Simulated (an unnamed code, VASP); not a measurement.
# Zn11Si16O43 (glassy 59SiO2-41ZnO (mol %)): VASP beside the unnamed code

Aim: how closely do two programs agree when they are given the same cell, functional and k mesh? Of the first pair: The structure shown is the start of the unnamed-code relaxation below; VASP solves that cell, so the two are compared at the walk's first step.

Method: plane waves, with VASP 6.6.1 beside it; PBE, in the unnamed code.

**1. The structure**

The cell holds 140 atoms: 32 Si, 22 Zn and 86 O. Its edges and angles: a = 12.245 Å, b = 12.245 Å, c = 12.245 Å, α = 90.0°, β = 90.0°, γ = 90.0°. As first built, before any earlier steps moved the atoms or strained the cell (in the runner's words): 140 atoms (32 Si, 22 Zn, 86 O) placed at random at 3.08 g/cm^3, melted at 4000 K for 10 ps at fixed volume with the Morse and Coulomb pair potential with partial charges (Pedone, Malavasi, Menziani, Cormack and Segre, J. Phys. Chem. B 110, 11780 (2006)). Quenched from 4000 K to 300 K at 50 K/ps and fixed volume, held 10 ps at zero pressure, then minimised at fixed cell.

**2. The unnamed code: relaxation, PBE**

The unnamed code runs on its default PAW (the set named soft_2) files.

The two programs are compared at the cell with which this relaxation starts, whose forces are those of its first step.

The input, input.yaml:

```yaml
crystal:
  lattice:
    - [12.24528, 0.0, 0.0]
    - [0.0, 12.24528, 0.0]
    - [0.0, 0.0, 12.24528]
  atoms:
    - { symbol: Si, position: [0.0999, 0.02325, 0.6879] }
    - { symbol: Si, position: [0.77795, 0.70374, 0.04334] }
    - { symbol: Si, position: [0.68118, 0.28292, 0.70627] }
    - { symbol: Si, position: [0.22772, 0.08714, 0.89836] }
    - { symbol: Si, position: [0.39918, 0.57818, 0.95534] }
    - { symbol: Si, position: [0.84353, 0.12564, 0.93377] }
    - { symbol: Si, position: [0.43111, 0.44977, 0.48727] }
    - { symbol: Si, position: [0.0904, 0.71712, 0.51365] }
    - { symbol: Si, position: [0.19997, 0.30897, 0.01607] }
    - { symbol: Si, position: [0.44592, 0.98886, 0.84637] }
    - { symbol: Si, position: [0.63805, 0.10231, 0.2624] }
    - { symbol: Si, position: [0.89722, 0.62881, 0.81913] }
    - { symbol: Si, position: [0.68032, 0.69752, 0.6941] }
    - { symbol: Si, position: [0.00181, 0.77136, 0.12722] }
    - { symbol: Si, position: [0.43749, 0.20596, 0.69806] }
    - { symbol: Si, position: [0.21364, 0.94017, 0.47102] }
    - { symbol: Si, position: [0.37054, 0.82882, 0.18734] }
    - { symbol: Si, position: [0.1052, 0.77017, 0.7585] }
    - { symbol: Si, position: [0.67617, 0.9894, 0.48089] }
    - { symbol: Si, position: [0.64576, 0.2734, 0.96618] }
    - { symbol: Si, position: [0.07425, 0.27155, 0.43573] }
    - { symbol: Si, position: [0.03151, 0.46247, 0.70138] }
    - { symbol: Si, position: [0.66138, 0.74333, 0.42903] }
    - { symbol: Si, position: [0.3494, 0.76306, 0.79492] }
    - { symbol: Si, position: [0.38229, 0.06799, 0.27841] }
    - { symbol: Si, position: [0.69382, 0.42508, 0.5085] }
    - { symbol: Si, position: [0.45615, 0.62443, 0.31737] }
    - { symbol: Si, position: [0.03321, 0.99938, 0.04356] }
    - { symbol: Si, position: [0.05382, 0.95198, 0.28806] }
    - { symbol: Si, position: [0.31778, 0.22114, 0.47636] }
[... 104 atom lines left out ...]
    - { symbol: O, position: [0.72146, 0.32489, 0.42565] }
    - { symbol: O, position: [0.0368, 0.82828, 0.2415] }
    - { symbol: O, position: [0.64064, 0.87359, 0.42496] }
    - { symbol: O, position: [0.36914, 0.93999, 0.25754] }
    - { symbol: O, position: [0.02103, 0.86947, 0.03836] }
    - { symbol: O, position: [0.3797, 0.47539, 0.60224] }
kpoints:
  mp_grid: { grid: [1, 1, 1] }
hamiltonian:
  xc: pbe
scf:
  occupations: { method: gaussian, width: 0.025 }
output:
  forces: true
relax:
  f_tol: 0.05
  max_steps: 120
```

Launch:

```sh
> dft run input.yaml --threads 8 --pin off --max-ram 15872MiB --backend cpu --events-out ev --progress --plain --runs-dir out
```

Numbers of over 12 decimals in the logs are rounded to 6 here.

The log of the run:

```text
Engine: dft, aarch64-unknown-linux-gnu
Pseudopotentials: kind: paw
Pseudopotential: Si, paw, valence charge 4, recommended cutoff 420 eV (normal), Si.paw
Pseudopotential: Zn, paw, valence charge 12, recommended cutoff 420 eV (normal), Zn.paw
Pseudopotential: O, paw, valence charge 6, recommended cutoff 420 eV (normal), O.paw
Functional definition: PBE
  parameter kappa = 0.804
  parameter beta = 0.066725
  exchange = pbe_x(kappa = kappa, mu = beta*pi^2/3)
  correlation = pbe_c(beta = beta)
Crystal: 140 atoms, lattice volume = 1836.142 Å³
Basis set: ecut = 420 eV, 35825 PW (Γ), exchange–correlation on 180×180×180 points (8 copies of the dense FFT grid, shifted against one another)
Bands: 594, of which v1, the nominal top of the filled ones, is band 454 counted from 1 (453 counted from 0)
Symmetry: 1 space group operations
Space group: P1 (ITA 1), of the structure as read, at distance tolerance 1.2e-4 Å
k-points: 1
Non-local potential: Si, projectors of the file, l = 0: 2, l = 1: 2, l = 2: 2
Non-local potential: Zn, projectors of the file, l = 0: 2, l = 1: 2, l = 2: 3, l = 3: 1
Non-local potential: O, projectors of the file, l = 0: 2, l = 1: 2, l = 2: 1
PAW form: soft (Blöchl's): semilocal exchange-correlation on the pseudo side does not see the compensation charge
PAW one-centre angular grid: Si, 110 points (default); XC on 64 Gauss nodes
PAW one-centre angular grid: Zn, 590 points (default); XC on 64 Gauss nodes
PAW one-centre angular grid: O, 110 points (default); XC on 64 Gauss nodes
Initial density: superposition of atomic densities (neutral atoms: chi_scale 0, normalization atom), corrected by the library's trained network
Initial wavefunctions: pseudopotential atomic-orbital guess
Functional: x = pbe(κ = 0.804, μ = 0.219515), c = pbe(β = 0.066725)
SCF iter   1: F=—  HF=-142261.919006 eV  |F-HF|=—  |Δ(HF+E_count)|=         —  Δρ=2.25e-3  dr2=1.76e-1  ethr=1.77e-3  ⟨swp⟩=6.0  Hψ=2593  notcnv=0  defer=43
preconditioner: auto → Resta (q_TF=auto, 2.426 Å⁻¹)  ε∞=4.0  [insulator: Δε(μ)=2.567 eV  Ē_g=14.980 eV  σ=0.025 eV  W_gap=1.00  n_scr=460 (ndim 8)  ℏωp=26.1 eV  f_vac=0.157  D(μ)=0.00/eV (n_scr^D=0)  ε∞_Penn≈4.0]
SCF iter   2: F=—  HF=-142261.905081 eV  |F-HF|=—  |Δ(HF+E_count)|=   1.39e-2  Δρ=1.24e-3  dr2=5.35e-2  ethr=1.94e-5  ⟨swp⟩=2.0  Hψ=1014  notcnv=0  defer=133
SCF iter   3: F=—  HF=-142261.904828 eV  |F-HF|=—  |Δ(HF+E_count)|=   2.53e-4  Δρ=6.91e-4  dr2=1.56e-2  ethr=5.89e-6  ⟨swp⟩=2.0  Hψ=849  notcnv=0  defer=133
SCF iter   4: F=—  HF=-142261.901322 eV  |F-HF|=—  |Δ(HF+E_count)|=   3.51e-3  Δρ=2.72e-4  dr2=1.78e-3  ethr=1.72e-6  ⟨swp⟩=2.0  Hψ=850  notcnv=0  defer=133
SCF iter   5: F=—  HF=-142261.901137 eV  |F-HF|=—  |Δ(HF+E_count)|=   1.85e-4  Δρ=1.71e-4  dr2=5.37e-4  ethr=1.96e-7  ⟨swp⟩=2.0  Hψ=975  notcnv=0  defer=133
SCF iter   6: F=-142261.901094 eV  HF=-142261.901095 eV  |F-HF|=1.68e-6  |Δ(HF+E_count)|=   4.20e-5  Δρ=5.18e-5  dr2=5.82e-5  ethr=6.88e-9  ⟨swp⟩=2.0  Hψ=1896  notcnv=0
SCF 1 converged in 6 iterations: F = -142261.901094 eV  dr2 = 5.82e-5
  greatest PAW one-centre occupation: 0.992 electrons in one spin orbital (limit 2), on the Zn atom at site 43 (counted from 0), in its partial waves of l = 2
relax step   1: F+E_penalty+E_count = -142261.90109361 eV  Δ(F+E_penalty+E_count) = +0.000e0 eV  max|allowed force component| = 2.936e0 eV/Å  Δτ_max = 0.0000 Å  (6 SCF iters, dr2 threshold 6.25e-5 eV, accepted)
Initial density: handed on by an earlier stage of this run
Initial wavefunctions: those handed on with the density
iter 1 solved again at ethr=7.58e-5 eV; its pass at ethr=3.10e-3 eV (dr2=6.88e-1 eV) is discarded
SCF iter   1: F=—  HF=-142265.125514 eV  |F-HF|=—  |Δ(HF+E_count)|=         —  Δρ=8.42e-3  dr2=6.88e-1  ethr=7.58e-5  ⟨swp⟩=2.0  Hψ=1978  notcnv=0  defer=133
preconditioner: auto → Resta (q_TF=auto, 2.426 Å⁻¹)  ε∞=4.1  [insulator: Δε(μ)=2.581 eV  Ē_g=14.947 eV  σ=0.025 eV  W_gap=1.00  n_scr=460 (ndim 8)  ℏωp=26.1 eV  f_vac=0.155  D(μ)=0.00/eV (n_scr^D=0)  ε∞_Penn≈4.1]
SCF iter   2: F=—  HF=-142264.896310 eV  |F-HF|=—  |Δ(HF+E_count)|=   2.29e-1  Δρ=3.94e-3  dr2=1.51e-1  ethr=7.57e-5  ⟨swp⟩=2.0  Hψ=745  notcnv=0  defer=133
SCF iter   3: F=—  HF=-142264.852570 eV  |F-HF|=—  |Δ(HF+E_count)|=   4.37e-2  Δρ=1.08e-3  dr2=1.54e-2  ethr=1.66e-5  ⟨swp⟩=2.0  Hψ=846  notcnv=0  defer=133
SCF iter   4: F=—  HF=-142264.853053 eV  |F-HF|=—  |Δ(HF+E_count)|=   4.83e-4  Δρ=3.48e-4  dr2=2.16e-3  ethr=1.69e-6  ⟨swp⟩=2.0  Hψ=867  notcnv=0  defer=133
SCF iter   5: F=—  HF=-142264.853388 eV  |F-HF|=—  |Δ(HF+E_count)|=   3.35e-4  Δρ=2.25e-4  dr2=6.88e-4  ethr=2.38e-7  ⟨swp⟩=2.0  Hψ=949  notcnv=0  defer=133
SCF iter   6: F=—  HF=-142264.853175 eV  |F-HF|=—  |Δ(HF+E_count)|=   2.13e-4  Δρ=4.45e-5  dr2=6.52e-5  ethr=7.58e-8  ⟨swp⟩=2.0  Hψ=862  notcnv=0  defer=133
[...]
- { symbol: Zn, position: [0.265005, 0.394352, 0.807577] }
    - { symbol: Zn, position: [0.581357, 0.501267, 0.110602] }
    - { symbol: Zn, position: [0.899998, 0.127541, 0.394159] }
    - { symbol: Zn, position: [0.796447, 0.441749, 0.088654] }
    - { symbol: Zn, position: [0.480391, 0.560988, 0.718877] }
    - { symbol: Zn, position: [0.405825, 0.217822, 0.063939] }
    - { symbol: Zn, position: [0.992513, 0.342187, 0.903868] }
    - { symbol: Zn, position: [0.313965, 0.483359, 0.170219] }
    - { symbol: Zn, position: [0.567702, 0.971607, 0.073636] }
    - { symbol: Zn, position: [0.441878, -0.00757336, 0.553133] }
    - { symbol: Zn, position: [0.262216, 0.576755, 0.638066] }
    - { symbol: Zn, position: [0.184430, 0.147550, 0.216742] }
    - { symbol: Zn, position: [0.535947, 0.746726, 1.005861] }
    - { symbol: Zn, position: [0.819432, 0.573294, 0.326132] }
    - { symbol: Zn, position: [0.928111, 0.231477, 0.661356] }
    - { symbol: Zn, position: [0.216537, 0.709962, 0.078751] }
    - { symbol: Zn, position: [0.983664, 0.284098, 0.182765] }
    - { symbol: Zn, position: [0.033081, 0.522540, 0.131139] }
    - { symbol: Zn, position: [0.698232, 0.901674, 0.875960] }
    - { symbol: Zn, position: [0.869938, 0.597420, 0.567045] }
    - { symbol: Zn, position: [0.876657, 0.849372, 0.438877] }
    - { symbol: O, position: [0.913455, 0.213808, 0.875465] }
    - { symbol: O, position: [0.132939, 0.698647, 0.633141] }
    - { symbol: O, position: [0.466268, 0.526087, 0.221401] }
    - { symbol: O, position: [0.385825, 0.723084, 0.277347] }
    - { symbol: O, position: [0.952056, 0.727192, 0.510566] }
    - { symbol: O, position: [0.063257, 0.670845, 0.082939] }
    - { symbol: O, position: [0.795125, 0.025290, 0.852435] }
    - { symbol: O, position: [0.192189, 0.255771, 0.508250] }
    - { symbol: O, position: [0.072260, 0.896428, 0.705908] }
    - { symbol: O, position: [0.553170, 0.255332, 0.664846] }
    - { symbol: O, position: [0.393003, 0.554814, 0.416093] }
    - { symbol: O, position: [0.328802, 0.00567948, 0.912196] }
    - { symbol: O, position: [0.716453, 0.072240, 0.379271] }
    - { symbol: O, position: [0.254941, 0.194313, 0.950184] }
    - { symbol: O, position: [0.167857, 0.980237, 0.344934] }
    - { symbol: O, position: [0.761620, 0.436130, 0.251368] }
    - { symbol: O, position: [0.318975, 0.133645, 0.384409] }
    - { symbol: O, position: [0.485123, 0.841708, 0.121675] }
    - { symbol: O, position: [0.179545, 0.080014, 0.765157] }
    - { symbol: O, position: [0.947770, 0.404579, 0.069998] }
    - { symbol: O, position: [0.972033, 0.229074, 0.497263] }
    - { symbol: O, position: [0.689544, 0.790676, -0.00160414] }
    - { symbol: O, position: [0.861308, 0.742910, 0.128939] }
    - { symbol: O, position: [0.394354, 0.721640, 0.900786] }
[...]
- { symbol: O, position: [0.169809, 0.506939, 0.236754] }
    - { symbol: O, position: [0.111333, 0.240500, 0.100766] }
    - { symbol: O, position: [0.733665, 0.316001, 0.434360] }
    - { symbol: O, position: [0.031547, 0.820233, 0.243015] }
    - { symbol: O, position: [0.630038, 0.872191, 0.415512] }
    - { symbol: O, position: [0.388635, 0.942184, 0.285500] }
    - { symbol: O, position: [0.00465598, 0.869851, 0.032821] }
    - { symbol: O, position: [0.392899, 0.476749, 0.613097] }
```

The job ended after 3.4 min (8 threads of Arm Neoverse V1, shared host; peak memory 3.1 GiB).

Reading the cycles: dr2 is the Hartree energy of the density residual (eV), the measure of convergence; HF is the Harris–Foulkes estimate of the energy, which meets the free energy F at convergence.

**3. VASP: single point, PBE, start cell, pair 1**

The same cell, functional, mesh and smearing now go to VASP, with its own data sets.

Lines of VASP's logs that name or quote its potential files are left out.

The input, INCAR:

```
SYSTEM = Zn11Si16O43
PREC = Accurate
ENCUT = 520
EDIFF = 1E-06
NELM = 120
ISMEAR = 0
SIGMA = 0.025
LREAL = Auto
ALGO = Normal
GGA = PE
NBANDS = 560
LORBIT = 11
LWAVE = .FALSE.
LCHARG = .FALSE.
ISIF = 2
LASPH = .TRUE.
GGA_COMPAT = .FALSE.
EFERMI = MIDGAP
NCORE = 4
```

The input, POSCAR:

```
Zn11Si16O43
1.0
   12.2452800000      0.0000000000      0.0000000000
    0.0000000000     12.2452800000      0.0000000000
    0.0000000000      0.0000000000     12.2452800000
Si Zn O
32 22 86
Direct
    0.0998997165      0.0232497746      0.6878977043
    0.7779487280      0.7037405433      0.0433391478
    0.6811767473      0.2829171730      0.7062721310
    0.2277203951      0.0871437811      0.8983624711
    0.3991823788      0.5781819607      0.9553395267
    0.8435331818      0.1256402467      0.9337720330
    0.4311130493      0.4497733004      0.4872734637
    0.0904021795      0.7171171259      0.5136509741
    0.1999709276      0.3089680269      0.0160714986
    0.4459187540      0.9888626475      0.8463669267
    0.6380499262      0.1023088080      0.2624031464
    0.8972191734      0.6288137143      0.8191319431
    0.6803192740      0.6975177374      0.6940960109
    0.0018129434      0.7713584336      0.1272163642
    0.4374910169      0.2059569075      0.6980567206
    0.2136415011      0.9401663335      0.4710223041
    0.3705427724      0.8288173076      0.1873374884
    0.1051997178      0.7701661375      0.7584963349
    0.6761707368      0.9894016307      0.4808873296
    0.6457590190      0.2734033032      0.9661763553
    0.0742490168      0.2715495277      0.4357270720
    0.0315060170      0.4624720709      0.7013804503
    0.6613813649      0.7433313081      0.4290306142
    0.3493999321      0.7630613592      0.7949185319
    0.3822860727      0.0679935453      0.2784093136
    0.6938183529      0.4250780709      0.5084979682
    0.4561512681      0.6244283512      0.3173712647
    0.0332127971      0.9993809860      0.0435596409
    0.0538166543      0.9519831315      0.2880620125
    0.3177795853      0.2211382672      0.4763631375
[... 104 atom lines left out ...]
    0.7214616571      0.3248925300      0.4256497197
    0.0367978519      0.8282783244      0.2414971320
    0.6406386787      0.8735937439      0.4249637411
    0.3691381496      0.9399866724      0.2575359649
    0.0210285106      0.8694697059      0.0383576366
    0.3796973201      0.4753913345      0.6022402101
```

The input, KPOINTS:

```
Automatic mesh
0
Gamma
1 1 1
0 0 0
```

PAW data sets: Si, Zn and O (PBE family, release 64).

Launch:

```sh
> mpirun -np 16 vasp_gam
```

The log of the run:

```text
[banner, memory and clock lines left out]
running   16 mpi-ranks, on    1 nodes
[...]
LDA part: xc-table for (Slater+PW92), standard interpolation
 POSCAR, INCAR and KPOINTS ok, starting setup
[...]
entering main loop
       N       E                     dE             d eps       ncg     rms          rms(c)
DAV:   1     0.160159001416E+05    0.16016E+05   -0.43673E+05  1120   0.200E+03
DAV:   2     0.205871531096E+04   -0.13957E+05   -0.13385E+05  1208   0.573E+02
DAV:   3    -0.844661484167E+03   -0.29034E+04   -0.27924E+04  1184   0.260E+02
DAV:   4    -0.108665624441E+04   -0.24199E+03   -0.23924E+03  1312   0.839E+01
[...]
DAV:  20    -0.935970256744E+03   -0.90289E-05   -0.19572E-04  1416   0.452E-02    0.157E-02
DAV:  21    -0.935970257618E+03   -0.87422E-06   -0.25398E-05  1280   0.168E-02    0.117E-02
DAV:  22    -0.935970257188E+03    0.43021E-06   -0.22378E-06   880   0.137E-02
   1 F= -.93597026E+03 E0= -.93597026E+03  d E =0.000000E+00
```

From OUTCAR (step 3):

```text
  Total       76.4737319     74.8108430     70.8482264     -8.0857909     -8.6454983    -10.0344452
  in kB       66.7293211     65.2783203     61.8206269     -7.0554859     -7.5438744     -8.7558394
  external PRESSURE =      64.6094227 kB  Pullay stress =       0.0000000 kB

  FREE ENERGIE OF THE ION-ELECTRON SYSTEM (eV)
  ---------------------------------------------------
  free  energy   TOTEN  =      -935.9702571880 eV

  energy  without entropy=     -935.9702571880  energy(sigma->0) =     -935.97025719

[... 3 further parts left out ...]
[key lines of the parts left out:]
E-fermi :   2.8724
```

The run ends at a pressure of 6.46 GPa, with forces up to 3.2 eV/Å.

**4. Side by side**

Known differences besides the potentials themselves: the cutoff is 420 eV in the unnamed code and 520 eV in VASP (PREC = Accurate, projectors in real space). Total energies have different zeros and are not compared.

Forces on 9 of the 140 atoms, those with the largest forces and the largest differences (eV/Å; atoms numbered as in POSCAR):

```tsv
atom	unnamed code x, y, z	VASP x, y, z
Si23	-0.383, 0.685, 1.549	-0.449, 0.666, 1.557
Zn49	0.673, 0.568, 0.580	0.650, 0.568, 0.509
O83	-0.940, 1.663, -1.769	-0.962, 1.721, -1.817
O94	-0.415, -1.925, -2.150	-0.431, -1.950, -2.162
O99	-2.255, 1.150, 1.949	-2.240, 1.186, 1.974
O105	-1.697, 1.576, 1.434	-1.723, 1.586, 1.461
O110	2.627, -0.002, 0.241	2.656, -0.030, 0.228
O122	-0.256, -2.936, 0.516	-0.238, -2.951, 0.540
O124	0.821, -1.585, -2.070	0.870, -1.586, -2.072
```

The forces differ by 20 meV/Å r.m.s., which is 2.3 % of the r.m.s. force of 0.893 eV/Å (both taken over all components).

**5. The unnamed code: relaxation, PBE**

This run makes the geometry at which the two programs are then compared.

The structure compared here is the end of the unnamed-code relaxation.

This is the run of step 2 again, met here at its other cell.

(Continued in part 2 of 2.)

[Lines on the potential files, build, host, timing and source positions are cut from VASP's logs without a mark.]

[Logs are printed without paths, hosts, clocks, repeated set-up lines and the standing remarks that a program may print on its own settings, such as how far it seeks lower states.]

[Hosts, paths, dates, database ids (printed as entryN), source tags and the programs' standing remarks are cut or masked in the printed files.]

[VASP runs that did not converge can be left out without a line of their own.]
